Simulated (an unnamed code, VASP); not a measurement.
# Cross-check of SiO2 between VASP and the unnamed code, part 2 of 2

Wanted: the spread between two codes on one cell, functional and k mesh. The cell is taken from a series of runs on this material, whose earlier steps may have relaxed, scaled, displaced or heated it; both programs get it as it stands.

VASP 6.6.1 and the unnamed code.

So far: Starting point; the unnamed code: single point, HSE06.

### Step 3. VASP: single point, HSE06

Level of this step: HSE06; plane waves and PAW (Si, O) (VASP).

The same cell, functional and mesh now go to VASP, with its own data sets.

Lines of VASP's logs that name or quote its potential files are left out.

The run reads the wave functions of an earlier VASP run, which isn't shown here.

File INCAR:

```
SYSTEM = SiO2
PREC = Accurate
ENCUT = 520
EDIFF = 1E-06
NELM = 100
ISMEAR = 0
SIGMA = 0.01
LREAL = .FALSE.
ALGO = Normal
LHFCALC = .TRUE.
AEXX = 0.25
GGA = PE
HFSCREEN = 0.208
LASPH = .TRUE.
NBANDS = 22
PRECFOCK = Fast
LORBIT = 11
LWAVE = .FALSE.
LCHARG = .FALSE.
KPAR = 8
ISIF = 2
```

File POSCAR:

```
SiO2
1.0
   -2.3977905000      2.3740500000      3.7440000000
    2.3977905000     -2.3740500000      3.7440000000
    2.3977905000      2.3740500000     -3.7440000000
Si O
2 4
Direct
    0.9993832147      0.9993832147      0.0000000000
    0.7506167853      0.2506167853      0.5000000000
    0.9884765799      0.6250000000      0.8634765799
    0.3750000000      0.2386631420      0.3636631420
    0.7615234201      0.1250000000      0.1365234201
    0.8750000000      0.0113368580      0.6363368580
```

File KPOINTS:

```
Automatic mesh
0
Gamma
4 4 4
0 0 0
```

The projector-augmented-wave data sets are Si and O (PBE family, release 64).

Started as:

```console
$ mpirun -np 8 vasp_std
```

Numbers of over 12 decimals in the logs are rounded to 6 here.

The program printed:

```text
[banner, memory and clock lines left out]
running    8 mpi-ranks, on    1 nodes
 distrk:  each k-point on    1 cores,    8 groups
 distr:  one band on    1 cores,    1 groups

 POSCAR found type information on POSCAR SiO
 POSCAR found :  2 types and       6 ions
|                                                                             |
|           W    W    AA    RRRRR   N    N  II  N    N   GGGG   !!!           |
|           W    W   A  A   R    R  NN   N  II  NN   N  G    G  !!!           |
|           W    W  A    A  R    R  N N  N  II  N N  N  G       !!!           |
|           W WW W  AAAAAA  RRRRR   N  N N  II  N  N N  G  GGG   !            |
|           WW  WW  A    A  R   R   N   NN  II  N   NN  G    G                |
|           W    W  A    A  R    R  N    N  II  N    N   GGGG   !!!           |
|                                                                             |
|     For optimal performance we recommend to set                             |
|       NCORE = 2 up to number-of-cores-per-socket                            |
|     NCORE specifies how many cores store one orbital (NPAR=cpu/NCORE).      |
|     This setting can greatly improve the performance of VASP for DFT.       |
|     The default, NCORE=1 might be grossly inefficient on modern             |
|     multi-core architectures or massively parallel machines. Do your        |
|     Unfortunately you need to use the default for GW and RPA                |
|     calculations (for HF NCORE is supported but not extensively tested      |
|     yet).                                                                   |
|                                                                             |

 LDA part: xc-table for (Slater+PW92), standard interpolation
 found WAVECAR, reading the header
 POSCAR, INCAR and KPOINTS ok, starting setup
 FFT: planning ... GRIDC
 FFT: planning ... GRID_SOFT
 FFT: planning ... GRID
 reading WAVECAR
 the WAVECAR file was read successfully
 initial charge from wavefunction
 entering main loop
       N       E                     dE             d eps       ncg     rms          rms(c)
DAV:   1    -0.582907021294E+02   -0.58291E+02   -0.88380E-01   912   0.800E+00    0.471E+00
DAV:   2    -0.582974004308E+02   -0.66983E-02   -0.35075E-02   990   0.132E+00    0.331E+00
DAV:   3    -0.582944242279E+02    0.29762E-02   -0.30716E-03  1008   0.357E-01    0.197E+00
DAV:   4    -0.582937787805E+02    0.64545E-03   -0.91745E-04  1002   0.182E-01    0.112E+00
DAV:   5    -0.582935733680E+02    0.20541E-03   -0.11168E-04  1002   0.878E-02    0.634E-01
DAV:   6    -0.582935044799E+02    0.68888E-04   -0.35084E-05   996   0.577E-02    0.360E-01
DAV:   7    -0.582934837517E+02    0.20728E-04   -0.98793E-06   990   0.317E-02    0.204E-01
DAV:   8    -0.582934775458E+02    0.62059E-05   -0.27949E-06   858   0.164E-02    0.116E-01
DAV:   9    -0.582934758810E+02    0.16648E-05   -0.11535E-06   672   0.104E-02    0.668E-02
DAV:  10    -0.582934755503E+02    0.33078E-06   -0.42957E-07   612   0.622E-03
   1 F= -.58293476E+02 E0= -.58293476E+02  d E =-.738582E-12
```

Parts of OUTCAR (step 3):

```text
ion  position               nearest neighbor table
   1  0.999  0.999  0.000-   4 1.61   6 1.61   5 1.61   3 1.61   2 3.03   2 3.03   2 3.04   2 3.04

  LATTYP: Found a body centered orthorhombic cell.
 ALAT       =     4.7481000000
 B/A-ratio  =     1.0100000000
 C/A-ratio  =     1.5770518734

 Subroutine GETGRP returns: Found  4 space group operations
 (whereof  2 operations were pure point group operations)

The static configuration has the point symmetry C_2 .
 The point group associated with its full space group is D_2 .

 Found     18 irreducible k-points:

   k-points           NKPTS =     18   k-points in BZ     NKDIM =     64   number of bands    NBANDS=     22

   dimension x,y,z NGX =    40 NGY =   40 NGZ =   40
   dimension x,y,z NGXF=    80 NGYF=   80 NGZF=   80

   ENCUT  =  520.0 eV  38.22 Ry    6.18 a.u.   9.37  9.37  9.37*2*pi/ulx,y,z

   NELECT =      32.0000    total number of electrons

 k-points in reciprocal lattice and weights: Automatic mesh
   0.00000000  0.00000000  0.00000000       0.016
   0.25000000  0.00000000  0.00000000       0.062
   0.50000000  0.00000000  0.00000000       0.031
   0.00000000  0.25000000  0.00000000       0.062
   0.25000000  0.25000000  0.00000000       0.125
   0.50000000  0.25000000  0.00000000       0.125
  -0.25000000  0.25000000  0.00000000       0.062
   0.00000000  0.50000000  0.00000000       0.031
   0.25000000  0.50000000  0.00000000       0.125
[...]
-0.25000000 -0.25000000  0.25000000       0.031
   0.50000000  0.50000000  0.50000000       0.016

  exchange ACFDT corr.  =         0.00000000  see jH, gK, PRB 81, 115126

 average (electrostatic) potential at core
       1 -83.8485       2 -83.8485       3 -67.2733       4 -67.2523       5 -67.2733
       6 -67.2523

 E-fermi :  -1.4433

 k-point     1 :       0.0000    0.0000    0.0000
  band No.  band energies     occupation
    ...
     12      -2.9891      2.00000
     13      -2.9816      2.00000
     14      -2.4752      2.00000
     15      -1.4933      2.00000
     16      -1.4864      2.00000
     17       6.3809      0.00000
     18       9.2408      0.00000
     19      11.7547      0.00000
     20      11.8769      0.00000
     21      11.9168      0.00000
    ...

 k-point     2 :       0.2500    0.0000    0.0000
  band No.  band energies     occupation
    ...
     12      -3.0416      2.00000
     13      -2.9730      2.00000
     14      -2.3734      2.00000
     15      -1.6208      2.00000
     16      -1.5890      2.00000
     17       7.3302      0.00000
     18       9.8291      0.00000
     19      10.7073      0.00000
     20      11.3483      0.00000
     21      11.8769      0.00000
    ...

 k-point     3 :       0.5000    0.0000    0.0000
  band No.  band energies     occupation
    ...
     12      -3.0971      2.00000
     13      -2.9403      2.00000
     14      -2.2519      2.00000
     15      -1.8916      2.00000
     16      -1.6717      2.00000
     17       8.9521      0.00000
     18       9.5195      0.00000
     19      10.4318      0.00000
     20      10.9220      0.00000
     21      11.8665      0.00000
    ...

  Total        0.9504915      1.5776171     -0.0233241      0.0000000      0.0000000      0.0000000
  in kB       17.8633088     29.6493564     -0.4383478      0.0000000      0.0000000      0.0000000
  external PRESSURE =      15.6914391 kB  Pullay stress =       0.0000000 kB

  energy-cutoff  :      520.00
  volume of cell :       85.25
      direct lattice vectors                 reciprocal lattice vectors
    -2.397790500  2.374050000  3.744000000     0.000000000  0.210610560  0.133547009
     2.397790500 -2.374050000  3.744000000     0.208525307  0.000000000  0.133547009
     2.397790500  2.374050000 -3.744000000     0.208525307  0.210610560  0.000000000

 POSITION                                       TOTAL-FORCE (eV/Angst)
 -----------------------------------------------------------------------------------
      0.00000      0.00000      7.48338         0.000000     -0.000000      0.003621
      0.00000      2.37405      1.87662         0.000000     -0.000000     -0.003621
      1.19890      2.91285      2.80800        -0.000000      0.006527     -0.000000
      0.54508      1.18702      0.93600         0.008617     -0.000000      0.000000
     -1.19890      1.83525      2.80800         0.000000     -0.006527      0.000000
     -0.54508      3.56108      0.93600        -0.008617      0.000000      0.000000
 -----------------------------------------------------------------------------------
    total drift:                                0.000001     -0.000000     -0.000003

  FREE ENERGIE OF THE ION-ELECTRON SYSTEM (eV)
  ---------------------------------------------------
  free  energy   TOTEN  =       -58.2934755503 eV

  energy  without entropy=      -58.2934755503  energy(sigma->0) =      -58.29347555

 total charge
# of ion       s       p       d       tot
------------------------------------------
    1        0.660   1.025   0.000   1.685
    2        0.660   1.025   0.000   1.685
    3        1.557   3.730   0.000   5.288
    4        1.558   3.732   0.000   5.290
    5        1.557   3.730   0.000   5.288
    6        1.558   3.732   0.000   5.290
--------------------------------------------------
tot          7.550  16.974   0.000  24.524

[... 3 further parts left out ...]
```

The gap is read on the k-mesh alone, so it is an upper bound where the band edges lie off the mesh.

### Step 4. Differences

Known differences besides the potentials themselves: exact exchange at q = 0 is treated differently, which shows on coarse meshes; VASP keeps PBE cores, the unnamed code makes them for the functional; fixed occupations in the unnamed code, narrow Gaussian smearing in VASP; the cutoff is 420 eV in the unnamed code and 520 eV in VASP; VASP takes a coarser grid for exact exchange (PRECFOCK = Fast). Total energies have different zeros and are not compared.

Both answers:

```tsv
quantity	unnamed code	VASP	difference
gap on the k mesh (eV)	7.869	7.867	+0.002
```

A gap on the mesh is an upper bound, since the band edges may lie between its points.

### Step 5. Outcome

```yaml
difference_in_gap_on_the_k_mesh_single_point_hse06: 0.0019 eV
```

**Reading.** The difference in gap on the k mesh is 0.0019 eV (single point, HSE06), within the 0.08 eV picked in this series as the mark of a large difference. Such differences can come from data sets, numerical settings and the points named under the comparisons, not from the functional's error against experiment.

[Lines on the potential files, build, host, timing and source positions are cut from VASP's logs without a mark.]

[Logs are printed without paths, hosts, clocks, repeated set-up lines and the standing remarks that a program may print on its own settings, such as how far it seeks lower states.]

[Hosts, paths, dates, database ids (printed as entryN), source tags and the programs' standing remarks are cut or masked in the printed files.]

[VASP runs that did not converge can be left out without a line of their own.]
